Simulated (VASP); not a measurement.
# Sr2CuCN2O2: single point with PBE

Sr2CuCN2O2:

```
CELL_PARAMETERS angstrom
3.83745 0.00000 0.00000
0.00000 3.83745 0.00000
0.00000 0.00000 8.17845
ATOMIC_POSITIONS crystal
Sr 0.50000 0.50000 0.28762
Sr 0.50000 0.50000 0.71238
Cu 0.00000 0.00000 0.50000
O 0.50000 0.00000 0.50000
O 0.00000 0.50000 0.50000
N 0.00000 0.00000 0.15223
N 0.00000 0.00000 0.84777
C 0.00000 0.00000 0.00000
```

The cell comes from a database or a generator and needn't be the stable form of this composition.

* Program: VASP 6.6.1
* Task: single point
* Functional: PBE
* Potentials or basis: VASP PAW PBE potentials, release 64 (Sr_sv, Cu, O, N, C)
* Cutoff: 520 eV
* k mesh: 7 × 7 × 4
* Occupations: fermi-dirac, width 0.05 eV
* Spin: no spin polarisation
* Further INCAR settings: ALGO = Normal; EDIFF = 1e-07; NBANDS = 38

```yaml
Pressure: 0.5 GPa
Largest_force: 0.028 eV/Å
Band_gap_on_the_k_mesh: none (metal or under the smearing width)
```

Forces in eV/Å, atoms in the order of the input:
```
Sr   0.000  0.000  0.013
Sr   0.000  0.000 -0.013
Cu   0.000  0.000  0.000
O    0.000  0.000  0.000
O    0.000  0.000  0.000
N    0.000  0.000  0.028
N    0.000  0.000 -0.028
C    0.000  0.000  0.000
```

Stress tensor (GPa, compression positive):
```
0.57 0.00 0.00
0.00 0.57 0.00
0.00 0.00 0.25
```

Levels at points of the mesh, in eV from the Fermi level:
```tsv
k point	band 26	band 27	band 28	band 29	band 30	band 31	band 32	band 33
(0.00, 0.00, 0.00)	-1.85	-1.85	-1.33	-1.33	1.68	3.19	3.48	4.93
(0.00, 0.00, 0.50)	-1.95	-1.93	-1.24	-1.24	1.96	3.46	3.74	4.52
```

Wall time 3.4 min on 1 thread of Intel(R) Xeon(R) Platinum 8259CL CPU @ 2.50GHz (Skylake/Cascade Lake), on a shared host, peak memory 0.32 GiB.

Caveat: the standard files for N, O and F lose accuracy on very short bonds; an odd number of electrons without spin polarisation forces a metal; a magnetic or distorted state may lie lower; the run has no spin polarisation; semilocal functionals often make such compounds metallic where correlation or magnetic order opens a gap, which also shifts bond lengths. With open d or f shells a metallic result of PBE can be an artefact of self-interaction; +U or a hybrid may open a gap.
